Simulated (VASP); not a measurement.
# How PAW data sets and smearing change a VASP run on MnS

A convergence test on MnS: the PAW data sets and smearing. The series runs use LDA. The PAW data sets tried: minimal 64: Mn S; recommended 64: Mn_pv S; recommended 54: Mn_pv S; semicore 64: Mn_sv S; gw 64: Mn_sv_GW S_GW; hard 64: Mn_pv S_h. The smearing tried: ISMEAR = -1, SIGMA = 0.01; ISMEAR = -1, SIGMA = 0.05; ISMEAR = -1, SIGMA = 0.1; ISMEAR = -1, SIGMA = 0.2; ISMEAR = -1, SIGMA = 0.5; ISMEAR = 2, SIGMA = 0.01; ISMEAR = 2, SIGMA = 0.05; ISMEAR = 2, SIGMA = 0.1; ISMEAR = 2, SIGMA = 0.2; ISMEAR = 2, SIGMA = 0.5; ISMEAR = -5. The start is a computed cell from the Materials Project.

Main program and level: VASP 6.6.1; LDA, spin-polarised from a ferromagnetic start (one magnetic atom a cell); plane waves and PAW (Mn, S), in the first sound run; inputs show where later runs differ.

Report form: the programs' logs are mostly left out.

### 1. Starting point

It takes space group F-43m (No. 216, cubic). Conventional cell: a = 4.947 Å, b = 4.947 Å, c = 4.947 Å, α = 90.00°, β = 90.00°, γ = 90.00°. Nearest to Mn lie 4 S at 2.14 Å. Nearest to S lie 4 Mn at 2.14 Å. Farther neighbours and most contacts between anions are not listed.

Coordinates:

```
Mn S
1.0
     0.00000    2.47346    2.47346
     2.47346    0.00000    2.47346
     2.47346    2.47346    0.00000
Mn S
1 1
Direct
  0.00000 0.00000 0.00000
  0.25000 0.25000 0.25000
```

### 2. PAW data sets: minimal 64: Mn S

Data sets differ in which electrons are valence and how hard the partial waves are. LDA, the lowest rung, knows the local density alone.

Contents of INCAR:

```
SYSTEM = MnS
PREC = Accurate
ENCUT = 400
EDIFF = 1E-06
NELM = 100
ISMEAR = -1
SIGMA = 0.05
LREAL = .FALSE.
ALGO = Normal
GGA = CA
NBANDS = 13
ISPIN = 2
MAGMOM = 4 0
LMAXMIX = 4
LORBIT = 11
LWAVE = .FALSE.
LCHARG = .FALSE.
KPAR = 2
ISIF = 2
```

Contents of POSCAR:

```
MnS
1.0
    0.0000000000      2.4734634191      2.4734634191
    2.4734634191      0.0000000000      2.4734634191
    2.4734634191      2.4734634191      0.0000000000
Mn S
1 1
Direct
    0.0000000000      0.0000000000      0.0000000000
    0.2500000000      0.2500000000      0.2500000000
```

Contents of KPOINTS:

```
Automatic mesh
0
Gamma
7 7 7
0 0 0
```

Potentials, in the order of the species: Mn and S (PBE family, release 64).

Command:

```bash
mpirun -np 2 vasp_std
```

The job ended after 4 s (2 MPI ranks of AMD EPYC 9R45, shared host; peak memory 0.2 GiB; 6.9 s of CPU time).

The cell holds one magnetic atom, so no antiferromagnetic order fits into it. The k-mesh is coarse for a metal. The PAW data sets were made with PBE, though LDA sets exist; this is a small mismatch. The data set Mn keeps the semicore shell frozen, which is cheaper and a little less accurate.

Numbers from this step:

| Item | Value |
| --- | --- |
| SCF cycles | 15 |
| electrons | 13 |
| bands | 13 |
| irreducible k-points | 20 |
| symmetry operations | 24 |
| free energy (TOTEN) | -15.52 eV |
| energy at zero smearing | -15.51 eV |
| Fermi energy | 5.916 eV |
| pressure | -5.211 GPa |
| moment of the cell, from the last line of the log | 0.1657 μB |
| metallic | yes |

Spin moment in the PAW sphere by atom:

| atom | spin moment in the PAW sphere (μB) |
| --- | --- |
| Mn1 | 0.159 |
| S2 | -0.004 |

The series starts at -7.7559 eV an atom and -5.21 GPa, after 15 cycles in 4 s.

### 3. PAW data sets: recommended 64: Mn pv S

This step: LDA, spin-polarised from a ferromagnetic start (one magnetic atom a cell); plane waves and PAW (Mn_pv, S) (VASP 6.6.1).

Edit INCAR of step 2 so:

```diff
@@ -10,3 +10,3 @@
 GGA = CA
-NBANDS = 13
+NBANDS = 16
 ISPIN = 2
```

POSCAR is that of step 2.

KPOINTS is that of step 2.

Potentials, in the order of the species: Mn_pv and S (PBE family, release 64).

Command:

```bash
mpirun -np 2 vasp_std
```

Wall time 4.4 s (2 MPI ranks); peak memory 0.21 GiB.

With 19 valence electrons the pressure is -6.56 GPa, -1.35 GPa from the first of the series, after 16 cycles in 4.4 s.

### 4. PAW data sets: recommended 54: Mn pv S

INCAR is that of step 3.

POSCAR is that of step 3.

KPOINTS is that of step 3.

The projector-augmented-wave data sets are Mn_pv and S (PBE family, release 54).

Command:

```bash
mpirun -np 2 vasp_std
```

Elapsed: 4.4 s, on 2 MPI ranks; peak memory 0.21 GiB; 7.9 s of CPU time.

With 19 valence electrons the pressure is -6.56 GPa, -1.35 GPa from the first of the series, after 16 cycles in 4.4 s.

### 5. PAW data sets: semicore 64: Mn sv S

This step: LDA, spin-polarised from a ferromagnetic start (one magnetic atom a cell); plane waves and PAW (Mn_sv, S) (VASP 6.6.1).

Edit INCAR of step 4 so:

```diff
@@ -2,3 +2,3 @@
 PREC = Accurate
-ENCUT = 400
+ENCUT = 510
 EDIFF = 1E-06
@@ -10,3 +10,3 @@
 GGA = CA
-NBANDS = 16
+NBANDS = 17
 ISPIN = 2
```

POSCAR is that of step 4.

KPOINTS is that of step 4.

PAW data sets: Mn_sv and S (PBE family, release 64).

Command:

```bash
mpirun -np 2 vasp_std
```

It took 10 s on 2 MPI ranks; peak memory 0.25 GiB; 19 s of CPU time.

With 21 valence electrons the pressure is -7.22 GPa, -2.01 GPa from the first of the series, after 20 cycles in 10 s.

### 6. PAW data sets: GW 64: Mn sv GW S GW

This step: LDA, spin-polarised from a ferromagnetic start (one magnetic atom a cell); plane waves and PAW (Mn_sv_GW, S_GW) (VASP 6.6.1).

Edit INCAR of step 5 so:

```diff
@@ -2,3 +2,3 @@
 PREC = Accurate
-ENCUT = 510
+ENCUT = 500
 EDIFF = 1E-06
```

POSCAR is that of step 5.

KPOINTS is that of step 5.

PAW data sets: Mn_sv_GW and S_GW (PBE family, release 64).

Command:

```bash
mpirun -np 2 vasp_std
```

The job ended after 10 s (2 MPI ranks; peak memory 0.28 GiB).

With 21 valence electrons the pressure is -7.14 GPa, -1.93 GPa from the first of the series, after 17 cycles in 10 s.

### 7. PAW data sets: hard 64: Mn pv S h

This step: LDA, spin-polarised from a ferromagnetic start (one magnetic atom a cell); plane waves and PAW (Mn_pv, S_h) (VASP 6.6.1).

Edit INCAR of step 6 so:

```diff
@@ -2,3 +2,3 @@
 PREC = Accurate
-ENCUT = 500
+ENCUT = 530
 EDIFF = 1E-06
@@ -10,3 +10,3 @@
 GGA = CA
-NBANDS = 17
+NBANDS = 16
 ISPIN = 2
```

POSCAR is that of step 6.

KPOINTS is that of step 6.

The projector-augmented-wave data sets are Mn_pv and S_h (PBE family, release 64).

Command:

```bash
mpirun -np 2 vasp_std
```

It took 6.6 s on 2 MPI ranks; peak memory 0.24 GiB; 12 s of CPU time.

With 19 valence electrons the pressure is -6.04 GPa, -0.83 GPa from the first of the series, after 15 cycles in 6.6 s.

### 8. The PAW data sets series as a table

This step: convergence of LDA results with the datasets; plane waves and PAW (VASP 6.6.1).

Derived from the runs above.

Results of the series, by row:

| setting | status | pressure (GPa) | moment (μB) | SCF cycles | wall time (s) |
| --- | --- | --- | --- | --- | --- |
| minimal 64: Mn S, 400 eV | converged | -5.211 | 0.1678 | 15 | 4 |
| recommended 64: Mn_pv S, 400 eV | converged | -6.564 | 0.1635 | 16 | 4.4 |
| recommended 54: Mn_pv S, 400 eV | converged | -6.564 | 0.1635 | 16 | 4.4 |
| semicore 64: Mn_sv S, 510 eV | converged | -7.222 | 0.1682 | 20 | 10.2 |
| gw 64: Mn_sv_GW S_GW, 500 eV | converged | -7.141 | 0.1706 | 17 | 10.2 |
| hard 64: Mn_pv S_h, 530 eV | converged | -6.043 | 0.1581 | 15 | 6.6 |

### 9. Smearing: ISMEAR = -1, SIGMA = 0.01

This step: LDA, spin-polarised from a ferromagnetic start (one magnetic atom a cell); plane waves and PAW (Mn_pv, S) (VASP 6.6.1).

Smearing steadies the sum over the Fermi surface at the price of an entropy term.

Edit INCAR of step 7 so:

```diff
@@ -2,3 +2,3 @@
 PREC = Accurate
-ENCUT = 530
+ENCUT = 400
 EDIFF = 1E-06
@@ -6,3 +6,3 @@
 ISMEAR = -1
-SIGMA = 0.05
+SIGMA = 0.01
 LREAL = .FALSE.
```

POSCAR is that of step 7.

KPOINTS is that of step 7.

PAW data sets: Mn_pv and S (PBE family, release 64).

Command:

```bash
mpirun -np 2 vasp_std
```

Wall time 4.2 s (2 MPI ranks); peak memory 0.21 GiB.

Numbers from this step:

| Property | Result |
| --- | --- |
| free energy (TOTEN) | -15.54 eV |
| Fermi energy | 7.114 eV |
| pressure | -6.603 GPa |
| moment of the cell, from the last line of the log | 0.2342 μB |

Spin moment in the PAW sphere by atom:

| atom | spin moment in the PAW sphere (μB) |
| --- | --- |
| Mn1 | 0.224 |
| S2 | -0.006 |

The series starts at -7.7718 eV an atom and -6.60 GPa, after 15 cycles in 4.2 s. The entropy term T·S comes to 0.92 meV an atom in size.

### 10. Smearing: ISMEAR = -1, SIGMA = 0.05

Edit INCAR of step 9 so:

```diff
@@ -6,3 +6,3 @@
 ISMEAR = -1
-SIGMA = 0.01
+SIGMA = 0.05
 LREAL = .FALSE.
```

POSCAR is that of step 9.

KPOINTS is that of step 9.

Command:

```bash
mpirun -np 2 vasp_std
```

Wall time 4.4 s (2 MPI ranks); peak memory 0.21 GiB.

Against the run before the energy at zero width moves by -1.03 meV an atom and the pressure by +0.04 GPa, after 16 cycles in 4.4 s. The entropy term T·S comes to 11.29 meV an atom in size.

### 11. Smearing: ISMEAR = -1, SIGMA = 0.1

Edit INCAR of step 10 so:

```diff
@@ -6,3 +6,3 @@
 ISMEAR = -1
-SIGMA = 0.05
+SIGMA = 0.1
 LREAL = .FALSE.
```

POSCAR is that of step 10.

KPOINTS is that of step 10.

Command:

```bash
mpirun -np 2 vasp_std
```

The job ended after 4.8 s (2 MPI ranks; peak memory 0.21 GiB; 8.6 s of CPU time).

The moments of the start collapse, so the state is non-magnetic; other starts or orders were not tried.

Against the run before the energy at zero width moves by -1.69 meV an atom and the pressure by +0.15 GPa, after 17 cycles in 4.8 s. The entropy term T·S comes to 39.35 meV an atom in size.

### 12. Smearing: ISMEAR = -1, SIGMA = 0.2

Edit INCAR of step 11 so:

```diff
@@ -6,3 +6,3 @@
 ISMEAR = -1
-SIGMA = 0.1
+SIGMA = 0.2
 LREAL = .FALSE.
```

POSCAR is that of step 11.

KPOINTS is that of step 11.

Command:

```bash
mpirun -np 2 vasp_std
```

Wall time 4.6 s (2 MPI ranks); peak memory 0.21 GiB; 8.1 s of CPU time.

Against the run before the energy at zero width moves by -1.29 meV an atom and the pressure by +1.01 GPa, after 16 cycles in 4.6 s. The entropy term T·S comes to 150.68 meV an atom in size.

### 13. Smearing: ISMEAR = -1, SIGMA = 0.5

Edit INCAR of step 12 so:

```diff
@@ -6,3 +6,3 @@
 ISMEAR = -1
-SIGMA = 0.2
+SIGMA = 0.5
 LREAL = .FALSE.
```

POSCAR is that of step 12.

KPOINTS is that of step 12.

Command:

```bash
mpirun -np 2 vasp_std
```

Wall time 4.6 s (2 MPI ranks); peak memory 0.21 GiB; 8.3 s of CPU time.

Against the run before the energy at zero width moves by -16.24 meV an atom and the pressure by +6.39 GPa, after 16 cycles in 4.6 s. The entropy term T·S comes to 897.07 meV an atom in size.

### 14. Smearing: ISMEAR = 2, SIGMA = 0.01

Edit INCAR of step 13 so:

```diff
@@ -5,4 +5,4 @@
 NELM = 100
-ISMEAR = -1
-SIGMA = 0.5
+ISMEAR = 2
+SIGMA = 0.01
 LREAL = .FALSE.
```

POSCAR is that of step 13.

KPOINTS is that of step 13.

Command:

```bash
mpirun -np 2 vasp_std
```

Elapsed: 4.2 s, on 2 MPI ranks; peak memory 0.21 GiB.

Against the first of the series the energy at zero width moves by +0.25 meV an atom while the pressure stays within 0.01 GPa, after 15 cycles in 4.2 s. The entropy term T·S comes to 0.06 meV an atom in size.

### 15. Smearing: ISMEAR = 2, SIGMA = 0.05

Edit INCAR of step 14 so:

```diff
@@ -6,3 +6,3 @@
 ISMEAR = 2
-SIGMA = 0.01
+SIGMA = 0.05
 LREAL = .FALSE.
```

POSCAR is that of step 14.

KPOINTS is that of step 14.

Command:

```bash
mpirun -np 2 vasp_std
```

The job ended after 4.2 s (2 MPI ranks; peak memory 0.21 GiB; 7.4 s of CPU time).

Against the run before the energy at zero width moves by -0.26 meV an atom while the pressure stays within 0.01 GPa, after 15 cycles in 4.2 s. The entropy term T·S comes to 0.41 meV an atom in size.

### 16. Smearing: ISMEAR = 2, SIGMA = 0.1

Edit INCAR of step 15 so:

```diff
@@ -6,3 +6,3 @@
 ISMEAR = 2
-SIGMA = 0.05
+SIGMA = 0.1
 LREAL = .FALSE.
```

POSCAR is that of step 15.

KPOINTS is that of step 15.

Command:

```bash
mpirun -np 2 vasp_std
```

The job ended after 4.2 s (2 MPI ranks; peak memory 0.21 GiB).

Against the run before the energy at zero width moves by -0.30 meV an atom and the pressure by -0.01 GPa, after 15 cycles in 4.2 s. The entropy term T·S comes to 1.34 meV an atom in size.

### 17. Smearing: ISMEAR = 2, SIGMA = 0.2

Edit INCAR of step 16 so:

```diff
@@ -6,3 +6,3 @@
 ISMEAR = 2
-SIGMA = 0.1
+SIGMA = 0.2
 LREAL = .FALSE.
```

POSCAR is that of step 16.

KPOINTS is that of step 16.

Command:

```bash
mpirun -np 2 vasp_std
```

It took 4 s on 2 MPI ranks; peak memory 0.21 GiB; 7 s of CPU time.

Against the run before the energy at zero width moves by -0.93 meV an atom and the pressure by -0.11 GPa, after 14 cycles in 4 s. The entropy term T·S comes to 0.74 meV an atom in size.

### 18. Smearing: ISMEAR = 2, SIGMA = 0.5

Edit INCAR of step 17 so:

```diff
@@ -6,3 +6,3 @@
 ISMEAR = 2
-SIGMA = 0.2
+SIGMA = 0.5
 LREAL = .FALSE.
```

POSCAR is that of step 17.

KPOINTS is that of step 17.

Command:

```bash
mpirun -np 2 vasp_std
```

It took 5 s on 2 MPI ranks; peak memory 0.21 GiB.

Against the run before the energy at zero width moves by -1.59 meV an atom and the pressure by -0.11 GPa, after 18 cycles in 5 s. The entropy term T·S comes to 1.56 meV an atom in size.

### 19. Smearing: ISMEAR = -5

Edit INCAR of step 18 so:

```diff
@@ -5,4 +5,4 @@
 NELM = 100
-ISMEAR = 2
-SIGMA = 0.5
+ISMEAR = -5
+SIGMA = 0.05
 LREAL = .FALSE.
```

POSCAR is that of step 18.

KPOINTS is that of step 18.

Command:

```bash
mpirun -np 2 vasp_std
```

Run time: 4.8 s. Hardware: 2 MPI ranks; peak memory 0.21 GiB.

With tetrahedra the forces and stress of a metal are not exact derivatives of the energy.

Against the first of the series the energy at zero width moves by -3.85 meV an atom and the pressure by -0.22 GPa, after 17 cycles in 4.8 s.

### 20. The smearing series as a table

This step: convergence of LDA results with the smearing; plane waves and PAW (VASP 6.6.1).

No new run; the numbers come from the runs before.

One cell and one 7×7×7 mesh. Free energy against width, by row:

| Fermi-Dirac width σ (eV) | free energy less that at the narrowest width (meV/atom) |
| --- | --- |
| 0.01 | 0 |
| 0.05 | -6.21 |
| 0.1 | -21.94 |
| 0.2 | -78.9 |
| 0.5 | -468.3 |

Differences are taken from the run with ISMEAR = -1, SIGMA = 0.01. Results of the series, by row:

| setting | status | energy less the reference (meV/atom) | pressure (GPa) | moment (μB) | SCF cycles | wall time (s) |
| --- | --- | --- | --- | --- | --- | --- |
| ISMEAR = -1, SIGMA = 0.01 | converged | 0 | -6.603 | 0.2338 | 15 | 4.2 |
| ISMEAR = -1, SIGMA = 0.05 | converged | -1.031 | -6.564 | 0.1635 | 16 | 4.4 |
| ISMEAR = -1, SIGMA = 0.1 | converged | -2.722 | -6.415 | 0.002193 | 17 | 4.8 |
| ISMEAR = -1, SIGMA = 0.2 | converged | -4.016 | -5.4 | -4.14e-4 | 16 | 4.6 |
| ISMEAR = -1, SIGMA = 0.5 | converged | -20.26 | 0.9935 | -5.63e-4 | 16 | 4.6 |
| ISMEAR = 2, SIGMA = 0.01 | converged | 0.246 | -6.606 | 0.2353 | 15 | 4.2 |
| ISMEAR = 2, SIGMA = 0.05 | converged | -0.01497 | -6.61 | 0.2407 | 15 | 4.2 |
| ISMEAR = 2, SIGMA = 0.1 | converged | -0.3153 | -6.617 | 0.2435 | 15 | 4.2 |
| ISMEAR = 2, SIGMA = 0.2 | converged | -1.248 | -6.725 | 0.2645 | 14 | 4 |
| ISMEAR = 2, SIGMA = 0.5 | converged | -2.841 | -6.834 | -2.00e-4 | 18 | 5 |
| ISMEAR = -5 | converged | -3.853 | -6.825 | 5.83e-4 | 17 | 4.8 |

### 21. What came out

```yaml
spread_of_the_pressure_over_the_paw_data_sets: 2.01 GPa
spread_of_the_pressure_over_the_smearing: 7.83 GPa
spread_of_the_energy_over_the_smearing: 20.5 meV/atom
```

The choice of data set moves the pressure between -7.22 GPa (semicore 64: Mn_sv S) and -5.21 GPa (minimal 64: Mn S); the cutoffs differ too (400, 500, 510 and 530 eV). The usual rule keeps the entropy term T·S under 1 meV an atom, which holds up to a width of 0.01 eV for Fermi-Dirac and 0.05 eV for second-order Methfessel-Paxton. That rule is made for Methfessel-Paxton; with the other schemes the zero-width estimate is the energy to use. Farthest in energy from the narrowest smearing lies ISMEAR = -1, SIGMA = 0.5 (-20.3 meV an atom, +7.60 GPa). On a fixed mesh a narrow width is not the exact answer for a metal: it samples the Fermi surface more noisily. Data sets differ in their zero of energy, so energies are not compared. Forces vanish by symmetry in this cell, so the series can't test them.

[Lines on the potential files, build, host, timing and source positions are cut from VASP's logs without a mark.]

[Logs are printed without paths, hosts, clocks, repeated set-up lines and the standing remarks that a program may print on its own settings, such as how far it seeks lower states.]

[Hosts, paths, dates, database ids (printed as entryN), source tags and the programs' standing remarks are cut or masked in the printed files.]

[A measured line is paired with the nearest computed mode of its activity, which favours agreement.]

[In band tables of VASP the shares of atoms and orbitals are scaled to a sum of 1 inside the atoms' spheres.]
